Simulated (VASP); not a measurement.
# ZnAu (Pm-3m) in VASP: density of states with PBEsol

Aim: the density of states of ZnAu with PBEsol.

All numbers are computed with VASP 6.6.1; they aren't measurements. Logs are shortened: lines on timing, memory, paths and dates and some standing lists are left out, and cuts for length are marked.

**1. The crystal as given**

It takes space group Pm-3m (No. 221, cubic). Conventional cell: a = 3.128 Å, b = 3.128 Å, c = 3.128 Å, α = 90.00°, β = 90.00°, γ = 90.00°. Around Zn (site symmetry m-3m) lie 8 Au at 2.71 Å. Au (site symmetry m-3m) is surrounded by 8 Zn at 2.71 Å.

**2. Density of states, PBEsol**

The input, POSCAR:

```
ZnAu
1.0
    3.1284563595      0.0000000000      0.0000000000
    0.0000000000      3.1284563595      0.0000000000
    0.0000000000      0.0000000000      3.1284563595
Zn Au
1 1
Direct
    0.5000000000      0.5000000000      0.5000000000
    0.0000000000      0.0000000000      0.0000000000
```

The input, INCAR.step1:

```
SYSTEM = ZnAu
PREC     = Accurate       ! precision mode
ENCUT    = 520            ! plane-wave cutoff, eV
EDIFF    = 1E-7           ! SCF threshold, eV
ISMEAR   = 0              ! smearing method
SIGMA    = 0.1            ! smearing width, eV
LREAL    = .False.        ! projectors in reciprocal space
LASPH    = .True.         ! aspherical terms in the spheres
NELM     = 100            ! most SCF steps
ALGO     = Normal         ! electronic algorithm
ISIF     = 2              ! what is computed and relaxed
LWAVE    = .False.        ! write WAVECAR
LCHARG   = .True.         ! write CHGCAR
LMAXMIX  = 4              ! l up to which the mixer works
GGA      = PS             ! functional
NBANDS   = 18             ! bands
```

The input, KPOINTS.step1:

```
regular mesh
0
Gamma
  12 12 12
  0 0 0
```

The input, INCAR.step2:

```
SYSTEM = ZnAu
PREC     = Accurate       ! precision mode
ENCUT    = 520            ! plane-wave cutoff, eV
EDIFF    = 1E-7           ! SCF threshold, eV
ISMEAR   = -5             ! smearing method
SIGMA    = 0.1            ! smearing width, eV
LREAL    = .False.        ! projectors in reciprocal space
LASPH    = .True.         ! aspherical terms in the spheres
NELM     = 100            ! most SCF steps
ALGO     = Normal         ! electronic algorithm
ISIF     = 2              ! what is computed and relaxed
LWAVE    = .False.        ! write WAVECAR
LCHARG   = .False.        ! write CHGCAR
LMAXMIX  = 4              ! l up to which the mixer works
GGA      = PS             ! functional
LORBIT   = 11             ! projections on sites
NBANDS   = 18             ! bands
NEDOS    = 2001           ! points of the DOS
ICHARG   = 11             ! starting density
```

The input, KPOINTS.step2:

```
regular mesh
0
Gamma
  18 18 18
  0 0 0
```

Potentials or basis: VASP PAW PBE potentials, release 64 (Zn, Au).

Run with:

```
cat potpaw_PBE.64/Zn/POTCAR potpaw_PBE.64/Au/POTCAR > POTCAR
cp INCAR.step1 INCAR
cp KPOINTS.step1 KPOINTS
mpirun -np 1 vasp_std > vasp.out
cp INCAR.step2 INCAR
cp KPOINTS.step2 KPOINTS
mpirun -np 1 vasp_std > vasp.out
```

OUTCAR:

```text
SYSTEM = ZnAu
   PREC = Accurate
   ENCUT = 520
   EDIFF = 1E-7
   ISMEAR = -5
   LREAL = .False.
   LASPH = .True.
   NELM = 100
   ISIF = 2
   GGA = PS
   LORBIT = 11
   ICHARG = 11

 ion  position               nearest neighbor table
   1  0.500  0.500  0.500-   2 2.71   2 2.71   2 2.71   2 2.71   2 2.71   2 2.71   2 2.71   2 2.71

   2  0.000  0.000  0.000-   1 2.71   1 2.71   1 2.71   1 2.71   1 2.71   1 2.71   1 2.71   1 2.71

  LATTYP: Found a simple cubic cell.
 ALAT       =     3.1284563595

  Lattice vectors:

 A1 = (   3.1284563595,   0.0000000000,   0.0000000000)
 A2 = (   0.0000000000,   3.1284563595,   0.0000000000)
 A3 = (   0.0000000000,   0.0000000000,   3.1284563595)

Analysis of symmetry for initial positions (statically):
=====================================================================
 Subroutine PRICEL returns:
 Original cell was already a primitive cell.

 Routine SETGRP: Setting up the symmetry group for a
 simple cubic supercell.

 Subroutine GETGRP returns: Found 48 space group operations
 (whereof 48 operations were pure point group operations)
 out of a pool of 48 trial point group operations.

The static configuration has the point symmetry O_h .

Analysis of symmetry for dynamics (positions and initial velocities):
=====================================================================
 Subroutine PRICEL returns:
 Original cell was already a primitive cell.

 Routine SETGRP: Setting up the symmetry group for a
 simple cubic supercell.

 Subroutine GETGRP returns: Found 48 space group operations
 (whereof 48 operations were pure point group operations)
 out of a pool of 48 trial point group operations.

The dynamic configuration has the point symmetry O_h .

 Subroutine INISYM returns: Found 48 space group operations
 (whereof 48 operations are pure point group operations),
 and found     1 'primitive' translations

----------------------------------------------------------------------------------------

                                     Primitive cell

  volume of cell :      30.6190

  direct lattice vectors                    reciprocal lattice vectors
     3.128456359  0.000000000  0.000000000     0.319646460  0.000000000  0.000000000
     0.000000000  3.128456359  0.000000000     0.000000000  0.319646460  0.000000000
     0.000000000  0.000000000  3.128456359     0.000000000  0.000000000  0.319646460

  length of vectors
     3.128456359  3.128456359  3.128456359     0.319646460  0.319646460  0.319646460

  position of ions in fractional coordinates (direct lattice)
     0.500000000  0.500000000  0.500000000
     0.000000000  0.000000000  0.000000000

  ion indices of the primitive-cell ions
   primitive index   ion index
                 1           1
                 2           2

----------------------------------------------------------------------------------------

 KPOINTS: regular mesh

Automatic generation of k-mesh.
 Grid dimensions read from file:
 generate k-points for:   18   18   18

 Generating k-lattice:

  Cartesian coordinates                     Fractional coordinates (reciprocal lattice)
     0.017758137  0.000000000  0.000000000     0.055555556  0.000000000  0.000000000
     0.000000000  0.017758137  0.000000000     0.000000000  0.055555556  0.000000000
     0.000000000  0.000000000  0.017758137     0.000000000  0.000000000  0.055555556

  Length of vectors
     0.017758137  0.017758137  0.017758137

  Shift w.r.t. Gamma in fractional coordinates (k-lattice)
     0.000000000  0.000000000  0.000000000

 TETIRR: Found   2900 inequivalent tetrahedra from    34992

 Subroutine IBZKPT returns following result:
 ===========================================

 Found    220 irreducible k-points:

 Following reciprocal coordinates:
            Coordinates               Weight
  0.000000  0.000000  0.000000      1.000000
  0.055556  0.000000  0.000000      6.000000
  0.111111  0.000000  0.000000      6.000000
  0.166667  0.000000  0.000000      6.000000
  0.222222  0.000000  0.000000      6.000000
  0.277778  0.000000  0.000000      6.000000
[... 16 lines left out ...]
  0.277778  0.111111  0.000000     24.000000
  0.333333  0.111111  0.000000     24.000000
 [... further k-points ...]
   k-points           NKPTS =    220   k-points in BZ     NKDIM =    220   number of bands    NBANDS=     18
   number of dos      NEDOS =   2001   number of ions     NIONS =      2
   total plane-waves  NPLWV =  13824
   dimension x,y,z NGX =    24 NGY =   24 NGZ =   24
   dimension x,y,z NGXF=    48 NGYF=   48 NGZF=   48
   ions per type =               1   1
   NGX,Y,Z   is equivalent  to a cutoff of  12.75, 12.75, 12.75 a.u.
   NGXF,Y,Z  is equivalent  to a cutoff of  25.51, 25.51, 25.51 a.u.
 SYSTEM =  ZnAu
   PREC   = accura    normal or accurate (medium, high low for compatibility)
   ISTART =      0    job   : 0-new  1-cont  2-samecut
   ICHARG =     11    charge: 1-file 2-atom 10-const
   ISPIN  =      1    spin polarized calculation?
   LNONCOLLINEAR =      F non collinear calculations
   LSORBIT =      F    spin-orbit coupling
   LASPH  =      T    aspherical Exc in radial PAW
   ENCUT  =  520.0 eV  38.22 Ry    6.18 a.u.   5.82  5.82  5.82*2*pi/ulx,y,z
   NELM   =    100;   NELMIN=  2; NELMDL=  0     # of ELM steps
   EDIFF  = 0.1E-06   stopping-criterion for ELM
   LREAL  =      F    real-space projection
   EDIFFG = 0.1E-05   stopping-criterion for IOM
   NSW    =      0    number of steps for IOM
   IBRION =     -1    ionic relax: 0-MD 1-quasi-New 2-CG
   NFREE  =      0    steps in history (QN), initial steepest desc. (CG)
   ISIF   =      2    stress and relaxation
   ISYM   =      2    0-nonsym 1-usesym 2-fastsym
   POTIM  = 0.5000    time-step for ionic-motion
   TEBEG  =    0.0;   TEEND  =   0.0 temperature during run
   PSTRESS=    0.0 pullay stress
   NELECT =      23.0000    total number of electrons
   NUPDOWN=      -1.0000    fix difference up-down
   EMIN   =  10.00;   EMAX   =-10.00  energy-range for DOS
   EFERMI =   0.00;   METHOD = LEGACY
   ISMEAR =    -5;   SIGMA  =   0.10  broadening in eV -4-tet -1-fermi 0-gaus
   EFERMI_NEDOS =   21; number of points for ismear=-14 and -15
   IALGO  =     38    algorithm
   IMIX   =      4    mixing-type and parameters
     AMIX     =   0.40;   BMIX     =  1.00
     AMIX_MAG =   1.60;   BMIX_MAG =  1.00
  volume/ion in A,a.u.               =      15.31       103.31
  Fermi-wavevector in a.u.,A,eV,Ry     =   1.488175  2.812243 30.132345  2.214665
  Thomas-Fermi vector in A             =   2.601243
   LORBIT       =     11    0 simple, 1 ext, 2 COOP (PROOUT), +10 PAW based schemes
   GGA     = PS    functional components
   LHFCALC =     F    Hartree Fock is set to
   AEXX    =    0.0000 exact exchange contribution
   IVDW    =     0    specifies the selected vdW correction
   LEPSILON=     F    determine dielectric tensor
   LRPA    =     F    only Hartree local field effects (RPA)
 non-spin polarized calculation
 Fermi weights with tetrahedron method with Bloechl corrections
  energy-cutoff  :      520.00
  volume of cell :       30.62
 maximum number of plane-waves:       849
 NGX is ok and might be reduce to    24

 number of electron      22.9999974 magnetization

 Free energy of the ion-electron system (eV)
  ---------------------------------------------------
  ext. energy  EPLUGINS =         0.00000000
  ---------------------------------------------------
  free energy    TOTEN  =        -5.95330095 eV

  energy without entropy =       -5.95330095  energy(sigma->0) =       -5.95330095

 E-fermi :   7.1344     XC(G=0): -12.6364

 val. band max:        7.2337868742   @ k =   0.5000   0.5000   0.2222
 cond. band min:       7.0812530922   @ k =   0.2778   0.0000   0.0000
 fundamental gap:     -0.1525337820
 Fermi energy:         7.1344003138

 k-point     1 :       0.0000    0.0000    0.0000
  band No.  band energies     occupation
      1      -3.6984      2.00000
      2      -1.0581      2.00000
      3      -1.0581      2.00000
      4      -0.3130      2.00000
      5      -0.3130      2.00000
      6      -0.3130      2.00000
[... 10 lines left out ...]
     17      19.3833      0.00000
     18      25.5007      0.00000

 k-point     2 :       0.0556    0.0000    0.0000
  band No.  band energies     occupation
      1      -3.6426      2.00000
      2      -1.0450      2.00000
      3      -1.0405      2.00000
      4      -0.3136      2.00000
      5      -0.3136      2.00000
      6      -0.3080      2.00000
[... 10 lines left out ...]
     17      19.6312      0.00000
     18      25.4933      0.00000

 k-point     3 :       0.1111    0.0000    0.0000
  band No.  band energies     occupation
      1      -3.4765      2.00000
      2      -1.0066      2.00000
      3      -0.9901      2.00000
      4      -0.3152      2.00000
      5      -0.3152      2.00000
      6      -0.2936      2.00000
[... 10 lines left out ...]
     17      20.4297      0.00000
     18      25.3459      0.00000

 k-point     4 :       0.1667    0.0000    0.0000
  band No.  band energies     occupation
      1      -3.2048      2.00000
      2      -0.9458      2.00000
      3      -0.9137      2.00000
      4      -0.3172      2.00000
      5      -0.3172      2.00000
      6      -0.2713      2.00000
[... 375 lines left out ...]
      4      -0.3776      2.00000
      5      -0.3163      2.00000
      6      -0.2131      2.00000
[... 10 lines left out ...]
     17      22.0488      0.00000
     18      23.2938      0.00000

 k-point    23 :       0.2778    0.1111    0.0000
  band No.  band energies     occupation
      1      -2.2084      2.00000
      2      -0.7615      2.00000
      3      -0.6686      2.00000
      4      -0.3812      2.00000
      5      -0.3046      2.00000
      6      -0.2031      2.00000
[... 10 lines left out ...]
     17      20.9577      0.00000
     18      23.1914      0.00000

 k-point    24 :       0.3333    0.1111    0.0000
  band No.  band energies     occupation
      1      -1.7339      2.00000
      2      -0.6926      2.00000
      3      -0.5856      2.00000
      4      -0.3780      2.00000
      5      -0.2709      2.00000
      6      -0.2015      2.00000
[... 10 lines left out ...]
     17      20.3451      0.00000
     18      21.9876      0.00000

 [... further k-points ...]

------------------------ aborting loop because EDIFF is reached ----------------------------------------

  FORCE on cell =-STRESS in cart. coord.  units (eV):
  Direction    XX          YY          ZZ          XY          YZ          ZX
  --------------------------------------------------------------------------------------
  -------------------------------------------------------------------------------------
  Total       -0.0077670     -0.0077670     -0.0077670     -0.0000000     -0.0000000      0.0000000
  in kB       -0.4064206     -0.4064206     -0.4064206     -0.0000000     -0.0000000      0.0000000
  external PRESSURE =      -0.4064206 kB  Pullay stress =       0.0000000 kB

 VOLUME and BASIS-vectors are now :
 -----------------------------------------------------------------------------
  energy-cutoff  :      520.00
  volume of cell :       30.62
      direct lattice vectors                 reciprocal lattice vectors
     3.128456359  0.000000000  0.000000000     0.319646460  0.000000000  0.000000000
     0.000000000  3.128456359  0.000000000     0.000000000  0.319646460  0.000000000
     0.000000000  0.000000000  3.128456359     0.000000000  0.000000000  0.319646460

 POSITION                                       TOTAL-FORCE (eV/Angst)
 -----------------------------------------------------------------------------------
      1.56423      1.56423      1.56423         0.000000      0.000000      0.000000
      0.00000      0.00000      0.00000         0.000000      0.000000      0.000000
 -----------------------------------------------------------------------------------
    total drift:                                0.000000      0.000000     -0.000000

  FREE ENERGIE OF THE ION-ELECTRON SYSTEM (eV)
  ---------------------------------------------------
  free  energy   TOTEN  =        -5.9533009524 eV

  energy  without entropy=       -5.9533009524  energy(sigma->0) =       -5.95330095

 total charge

# of ion       s       p       d       tot
------------------------------------------
    1        0.528   0.467   9.771  10.765
    2        0.621   0.409   8.702   9.731
--------------------------------------------------
tot          1.148   0.875  18.473  20.497
```

Wall time 30 s (1 thread of Intel Xeon 6975P-C (Granite Rapids), shared host); peak memory 0.23 GiB.

Results:

```yaml
Valence_electrons_inside_the_program's_atomic_spheres: Zn 10.77; Au 9.73
```

States per cell in windows of 1 eV (zero at the Fermi level; states under -8 eV left out):
```tsv
from (eV)	total	Au2_d	Zn1_d	Zn1_p	Au2_p	Zn1_s	Au2_s
-8.0	8.37	0.55	7.14	0.03	0.05	0.08	0.04
-7.0	1.25	0.42	0.42	0.04	0.03	0.10	0.04
-6.0	3.52	2.33	0.48	0.11	0.05	0.04	0.06
-5.0	3.89	3.14	0.26	0.07	0.04	0.02	0.03
-4.0	1.75	1.39	0.09	0.03	0.04	0.02	0.03
-3.0	0.47	0.21	0.02	0.03	0.04	0.01	0.05
-2.0	0.65	0.24	0.03	0.06	0.06	0.03	0.07
-1.0	0.53	0.14	0.02	0.06	0.07	0.03	0.05
0.0	0.42	0.10	0.02	0.05	0.06	0.03	0.04
1.0	0.50	0.09	0.03	0.04	0.05	0.07	0.08
2.0	0.77	0.13	0.04	0.06	0.08	0.15	0.11
3.0	0.73	0.10	0.03	0.08	0.09	0.13	0.07
4.0	0.67	0.08	0.03	0.11	0.10	0.08	0.06
5.0	0.73	0.08	0.03	0.14	0.11	0.06	0.06
6.0	0.83	0.11	0.04	0.19	0.11	0.04	0.05
7.0	0.82	0.10	0.05	0.20	0.11	0.03	0.04
```

Caveat: the PAW data sets were made with another functional, which shifts forces and pressure a little; tetrahedron occupations give inexact forces and stress in metals.
